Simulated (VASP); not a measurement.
# Driving VASP from ASE on ZnAg

Do ASE scripts that read ZnAg from different structure formats give one answer, and do several routes find one equilibrium volume? All runs use r2SCAN. Left out of this account: 1 further run (fields: a reference on another mesh). The start is a cell from a database of measured crystal structures.

Main program and level: VASP 6.6.1; r2SCAN; plane waves and PAW (Zn, Ag).

This is a report of a sequence of runs, with most program output left out.

## Step 1: Starting point

The structure is cubic, space group Pm-3m (No. 221). Conventional cell: a = 3.156 Å, b = 3.156 Å, c = 3.156 Å, α = 90.00°, β = 90.00°, γ = 90.00°. Nearest to Zn lie 8 Ag at 2.73 Å. Ag has 8 Zn at 2.73 Å nearest. Farther neighbours are not listed.

Structure file:

```xyz
2
Lattice="3.1560 0.0000 0.0000 0.0000 3.1560 0.0000 0.0000 0.0000 3.1560" Properties=species:S:1:pos:R:3 pbc="T T T"
Zn    1.5780    1.5780    1.5780
Ag    0.0000    0.0000    0.0000
```

## Step 2: Total energy, forces and stress (r2SCAN, through ASE)

A single point through ASE, with the structure read from an extended xyz file.

The input, run.py:

```python
import numpy as np
from ase.calculators.vasp import Vasp
from ase.io import read
from ase.dft.bandgap import bandgap

atoms = read('ZnAg.xyz')

calc = Vasp(
    xc='r2scan',
    pp='PBE',
    prec='Accurate',
    encut=400,
    ediff=1e-06,
    nelm=100,
    ismear=-1,
    sigma=0.05,
    lreal=False,
    algo='Normal',
    lasph=True,
    nbands=17,
    lorbit=11,
    lwave=False,
    lcharg=False,
    kpar=2,
    isif=2,
    pp_version='64',
    setups={'Zn': '', 'Ag': ''},
    kpts=(12, 12, 12),
    gamma=True,
    txt='vasp.out',
)
atoms.calc = calc

print("energy (eV):", round(atoms.get_potential_energy(), 6))
print("Fermi level (eV):", round(calc.get_fermi_level(), 4))
print("forces (eV/A):")
print(np.round(atoms.get_forces(), 4))
print("stress (GPa, Voigt, tension positive):", np.round(atoms.get_stress() * 160.21766, 3))
gap, p1, p2 = bandgap(calc, direct=False)
print("gap on the mesh (eV):", round(gap, 4))
```

The input, ZnAg.xyz:

```xyz
2
Lattice="3.1560000000 0.0000000000 0.0000000000 0.0000000000 3.1560000000 0.0000000000 0.0000000000 0.0000000000 3.1560000000" Properties=species:S:1:pos:R:3 pbc="T T T"
Zn     1.5780000000      1.5780000000      1.5780000000
Ag     0.0000000000      0.0000000000      0.0000000000
```

PAW data sets: Zn and Ag (PBE family, release 64).

Command:

```console
> export ASE_VASP_COMMAND="mpirun -np 2 vasp_std"
> python run.py
```

Run time: 27 s. Hardware: 2 MPI ranks of Intel Xeon Platinum 8488C (Sapphire Rapids), shared host; peak memory 0.3 GiB.

This run has no spin polarisation. Its electron count is odd, so without a moment it is a metal by construction. The PAW data sets were made with PBE, which is usual practice but a small mismatch for other functionals.

This step gave:

| Quantity | Value |
| --- | --- |
| electronic steps | 13 |
| electrons | 23 |
| bands | 17 |
| irreducible k points | 84 |
| symmetry operations | 48 |
| free energy (TOTEN) | -30.32 eV |
| energy at zero smearing | -30.32 eV |
| Fermi energy | 6.229 eV |
| pressure | -1.706 GPa |
| metallic | yes |

The pressure is -1.71 GPa and the largest force 0.000 eV/Å, so the cell is not at a minimum at these settings.

## Step 3: Total energy, forces and stress (r2SCAN, through ASE), try 2

The single point through ASE, with the structure read from a CIF with its space group. The mesh changes to 8×8×8, so this is no clean test of the format.

Edit run.py of step 2 so:

```diff
@@ -5,3 +5,3 @@
 
-atoms = read('ZnAg.xyz')
+atoms = read('ZnAg.cif')
 
@@ -27,3 +27,3 @@
     setups={'Zn': '', 'Ag': ''},
-    kpts=(12, 12, 12),
+    kpts=(8, 8, 8),
     gamma=True,
```

The input, ZnAg.cif:

```cif
data_ZnAg
_cell_length_a 3.15600000
_cell_length_b 3.15600000
_cell_length_c 3.15600000
_cell_angle_alpha 90.00000000
_cell_angle_beta 90.00000000
_cell_angle_gamma 90.00000000
_space_group_name_H-M_alt 'Pm-3m'
_space_group_name_Hall '-P 4 2 3'
_space_group_IT_number 221
loop_
_space_group_symop_operation_xyz
'x,y,z'
'-x,-y,-z'
'-y,x,z'
'y,-x,-z'
'-x,-y,z'
'x,y,-z'
'y,-x,z'
'-y,x,-z'
'x,-y,-z'
'-x,y,z'
'-y,-x,-z'
'y,x,z'
'-x,y,-z'
'x,-y,z'
'y,x,-z'
'-y,-x,z'
'z,x,y'
'-z,-x,-y'
'z,-y,x'
'-z,y,-x'
'z,-x,-y'
'-z,x,y'
'z,y,-x'
'-z,-y,x'
'-z,x,-y'
'z,-x,y'
'-z,-y,-x'
'z,y,x'
'-z,-x,y'
'z,x,-y'
'-z,y,x'
'z,-y,-x'
'y,z,x'
'-y,-z,-x'
'x,z,-y'
'-x,-z,y'
'-y,z,-x'
'y,-z,x'
'-x,z,y'
'x,-z,-y'
'-y,-z,x'
'y,z,-x'
'-x,-z,-y'
'x,z,y'
'y,-z,-x'
'-y,z,x'
'x,-z,y'
'-x,z,-y'
loop_
_atom_site_label
_atom_site_type_symbol
_atom_site_symmetry_multiplicity
_atom_site_Wyckoff_symbol
_atom_site_fract_x
_atom_site_fract_y
_atom_site_fract_z
_atom_site_occupancy
Zn1 Zn 1 b 0.5000000000 0.5000000000 0.5000000000 1
Ag1 Ag 1 a 0.0000000000 0.0000000000 0.0000000000 1
```

The job ended after 16 s (2 MPI ranks; peak memory 0.27 GiB; 29 s of CPU time).

The k-mesh is coarse for a metal.

This step gave:

```
electronic steps        : 14
irreducible k points    : 35
free energy (TOTEN)     : -30.33 eV
energy at zero smearing : -30.33 eV
Fermi energy            : 6.05 eV
pressure                : -1.578 GPa
```

The energy lies -7.41 meV an atom from the first script, on another mesh.

## Step 4: Full relaxation (r2SCAN, through ASE)

The start need not lie at this functional's minimum. ISIF = 3 frees volume, shape and positions, and EDIFFG sets the threshold on forces and stress at which the search stops.

Edit run.py of step 3 so:

```diff
@@ -3,3 +3,2 @@
 from ase.io import read
-from ase.dft.bandgap import bandgap
 
@@ -24,6 +23,9 @@
     kpar=2,
-    isif=2,
+    ibrion=2,
+    nsw=60,
+    isif=3,
+    ediffg=-0.01,
     pp_version='64',
     setups={'Zn': '', 'Ag': ''},
-    kpts=(8, 8, 8),
+    kpts=(12, 12, 12),
     gamma=True,
@@ -38,3 +40,5 @@
 print("stress (GPa, Voigt, tension positive):", np.round(atoms.get_stress() * 160.21766, 3))
-gap, p1, p2 = bandgap(calc, direct=False)
-print("gap on the mesh (eV):", round(gap, 4))
+print("cell (A, degrees):", np.round(atoms.cell.cellpar(), 4))
+print("volume (A^3):", round(atoms.get_volume(), 4))
+print("positions:")
+print(np.round(atoms.get_scaled_positions(), 5))
```

The input, ZnAg.cif:

```cif
data_ZnAg
_cell_length_a 3.15600000
_cell_length_b 3.15600000
_cell_length_c 3.15600000
_cell_angle_alpha 90.00000000
_cell_angle_beta 90.00000000
_cell_angle_gamma 90.00000000
_space_group_name_H-M_alt 'P1'
_space_group_name_Hall 'P 1'
_space_group_IT_number 1
loop_
_space_group_symop_operation_xyz
'x,y,z'
loop_
_atom_site_label
_atom_site_type_symbol
_atom_site_symmetry_multiplicity
_atom_site_Wyckoff_symbol
_atom_site_fract_x
_atom_site_fract_y
_atom_site_fract_z
_atom_site_occupancy
Zn1 Zn 1 a 0.5000000000 0.5000000000 0.5000000000 1
Ag1 Ag 1 a 0.0000000000 0.0000000000 0.0000000000 1
```

The job ended after 68 s (2 MPI ranks; peak memory 0.31 GiB; 2.2 min of CPU time).

The run keeps the 48 symmetry operations of its start, so it cannot find a distortion of lower symmetry.

The steps of the relaxation:

```csv
step,energy less that of the first step (eV),largest force (eV/Å),pressure (GPa),volume (Å³)
1,0.0000,0.0000,-1.71,31.43
2,-0.0022,0.0000,1.00,30.68
3,-0.0029,0.0000,0.14,30.91
4,-0.0029,0.0000,-0.08,30.95
```

```csv
"conventional cell, symmetrised",before,after,change
a (Å),3.156,3.140,-0.5 %
b (Å),3.156,3.140,-0.5 %
c (Å),3.156,3.140,-0.5 %
volume (Å³/atom),15.72,15.48,-1.5 %
```

Final coordinates:

```xyz
2
Lattice="3.1398 0.0000 0.0000 0.0000 3.1398 0.0000 0.0000 0.0000 3.1398" Properties=species:S:1:pos:R:3 pbc="T T T"
Zn    1.5699    1.5699    1.5699
Ag    0.0000    0.0000    0.0000
```

This step gave:

```
irreducible k points            : 84
free energy (TOTEN)             : -30.32 eV
energy at zero smearing         : -30.32 eV
Fermi energy                    : 6.398 eV
pressure                        : -0.07749 GPa
SCF cycles over all ionic steps : 30
```

It ends with forces that vanish by symmetry and a pressure of -0.08 GPa.

## Step 5: Energy against volume, from ASE (r2SCAN)

An ASE loop scales the volume and fits the energies, which gives the bulk modulus from energies alone.

The input, run.py:

```python
import numpy as np
from ase.calculators.vasp import Vasp
from ase.io import read
from ase.eos import EquationOfState
from ase.units import GPa

atoms = read('structure.vasp')

calc = Vasp(
    xc='r2scan',
    pp='PBE',
    prec='Accurate',
    encut=400,
    ediff=1e-06,
    nelm=100,
    ismear=-1,
    sigma=0.05,
    lreal=False,
    algo='Normal',
    lasph=True,
    nbands=17,
    lorbit=11,
    lwave=False,
    lcharg=False,
    kpar=2,
    isif=2,
    pp_version='64',
    setups={'Zn': '', 'Ag': ''},
    kpts=(12, 12, 12),
    gamma=True,
    txt='vasp.out',
)
atoms.calc = calc

cell, volumes, energies = atoms.get_cell(), [], []
for x in [0.94, 0.96, 0.98, 1.0, 1.02, 1.04, 1.06]:
    atoms.set_cell(cell * x ** (1 / 3), scale_atoms=True)
    volumes.append(atoms.get_volume())
    energies.append(atoms.get_potential_energy())
    print(f"{x:.2f}  V = {volumes[-1]:.4f} A^3  E = {energies[-1]:.6f} eV")
v0, e0, b0 = EquationOfState(volumes, energies, eos="birchmurnaghan").fit()
print(f"V0 = {v0:.4f} A^3  E0 = {e0:.6f} eV  B0 = {b0 / GPa:.2f} GPa")
```

The input, structure.vasp:

```
ZnAg
1.0
    3.1560000000      0.0000000000      0.0000000000
    0.0000000000      3.1560000000      0.0000000000
    0.0000000000      0.0000000000      3.1560000000
Zn Ag
1 1
Direct
    0.5000000000      0.5000000000      0.5000000000
    0.0000000000      0.0000000000      0.0000000000
```

Wall time 3.7 min (2 MPI ranks); peak memory 0.3 GiB; 7.1 min of CPU time.

This step gave:

* bulk modulus: 107.8 GPa
* equilibrium volume of the fit: 15.57 Å³/atom

The fitted volume lies +0.58 % from the relaxed one.

## Step 6: Relaxation driven by ASE (r2SCAN)

Here ASE drives the relaxation and calls VASP for forces and stress at each step.

The input, run.py:

```python
import numpy as np
from ase.calculators.vasp import Vasp
from ase import Atoms
from ase.optimize import BFGS
from ase.filters import FrechetCellFilter

atoms = Atoms(['Zn', 'Ag'],
              cell=[[3.156, 0.0, 0.0], [0.0, 3.156, 0.0], [0.0, 0.0, 3.156]],
              scaled_positions=[[0.5, 0.5, 0.5], [0.0, 0.0, 0.0]],
              pbc=True)

calc = Vasp(
    xc='r2scan',
    pp='PBE',
    prec='Accurate',
    encut=400,
    ediff=1e-06,
    nelm=100,
    ismear=-1,
    sigma=0.05,
    lreal=False,
    algo='Normal',
    lasph=True,
    nbands=17,
    lorbit=11,
    lwave=False,
    lcharg=False,
    kpar=2,
    isif=2,
    pp_version='64',
    setups={'Zn': '', 'Ag': ''},
    kpts=(12, 12, 12),
    gamma=True,
    txt='vasp.out',
)
atoms.calc = calc

BFGS(FrechetCellFilter(atoms)).run(fmax=0.02, steps=30)
print("cell (A, degrees):", np.round(atoms.cell.cellpar(), 4))
print("volume (A^3):", round(atoms.get_volume(), 4))
print("energy (eV):", round(atoms.get_potential_energy(), 6))
print("Fermi level (eV):", round(calc.get_fermi_level(), 4))
print("forces (eV/A):")
print(np.round(atoms.get_forces(), 4))
print("stress (GPa, Voigt, tension positive):", np.round(atoms.get_stress() * 160.21766, 3))
```

Wall time 86 s (2 MPI ranks); peak memory 0.28 GiB.

This step gave:

| Property | Result |
| --- | --- |
| optimizer steps | 2 |
| volume after bfgs | 15.47 Å³/atom |

## Step 7: Total energy, forces and stress (r2SCAN, through ASE), changed input

A single point gives energy, forces and stress at these settings. Some settings are moved from the usual, to see what they do.

Edit run.py of step 6 so:

```diff
@@ -3,4 +3,3 @@
 from ase import Atoms
-from ase.optimize import BFGS
-from ase.filters import FrechetCellFilter
+from ase.dft.bandgap import bandgap
 
@@ -18,4 +17,4 @@
     nelm=100,
-    ismear=-1,
-    sigma=0.05,
+    ismear=0,
+    sigma=0.02,
     lreal=False,
@@ -29,2 +28,3 @@
     isif=2,
+    bmix=2.0,
     pp_version='64',
@@ -37,5 +37,2 @@
 
-BFGS(FrechetCellFilter(atoms)).run(fmax=0.02, steps=30)
-print("cell (A, degrees):", np.round(atoms.cell.cellpar(), 4))
-print("volume (A^3):", round(atoms.get_volume(), 4))
 print("energy (eV):", round(atoms.get_potential_energy(), 6))
@@ -45 +42,3 @@
 print("stress (GPa, Voigt, tension positive):", np.round(atoms.get_stress() * 160.21766, 3))
+gap, p1, p2 = bandgap(calc, direct=False)
+print("gap on the mesh (eV):", round(gap, 4))
```

Run time: 39 s. Hardware: 2 MPI ranks; peak memory 0.31 GiB.

BMIX acts on the way to self-consistency or on speed; a fully converged result doesn't depend on them, though slow mixing can meet EDIFF with the stress still off.

Numbers from this step:

- electronic steps: 16
- Fermi energy: 6.210 eV
- pressure: -1.714 GPa

At these settings, which differ from those of the relaxation, the cell is under a tension of 1.7 GPa.

## Step 8: Side by side

| run | atoms | mesh | energy (eV/atom) | pressure (GPa) |
| --- | --- | --- | --- | --- |
| ASE, structure read from an extended xyz file | 2 | 12×12×12 | -15.15793 | -1.706 |
| ASE, structure read from a CIF with its space group | 2 | 8×8×8 | -15.16534 | -1.578 |

## Step 9: Summary of results

| Item | Value |
| --- | --- |
| energy, ASE, structure read from an extended xyz file | -15.15793 eV/atom |
| energy, ASE, structure read from a CIF with its space group | -15.16534 eV/atom |
| volume from VASP's own relaxation | 15.48 Å³/atom |
| volume from the fit of the ASE volume loop | 15.57 Å³/atom |
| volume from BFGS in ASE | 15.47 Å³/atom |

**Reading.** With the structure read from a CIF with its space group, ASE's run differs from the first script by -7.4 meV an atom, which comes from its other mesh. The routes to the equilibrium volume agree within 0.65 %. VASP's relaxation keeps the plane waves of its start, while ASE starts VASP afresh at each cell, and a loop at fixed shape can't relax anything but the volume. With an odd electron count and no spin the cell is a metal by construction.

[Lines on the potential files, build, host, timing and source positions are cut from VASP's logs without a mark.]

[Logs are printed without paths, hosts, clocks, repeated set-up lines and the standing remarks that a program may print on its own settings, such as how far it seeks lower states.]

[Hosts, paths, dates, database ids (printed as entryN), source tags and the programs' standing remarks are cut or masked in the printed files.]

[A measured line is paired with the nearest computed mode of its activity, which favours agreement.]

[In band tables of VASP the shares of atoms and orbitals are scaled to a sum of 1 inside the atoms' spheres.]
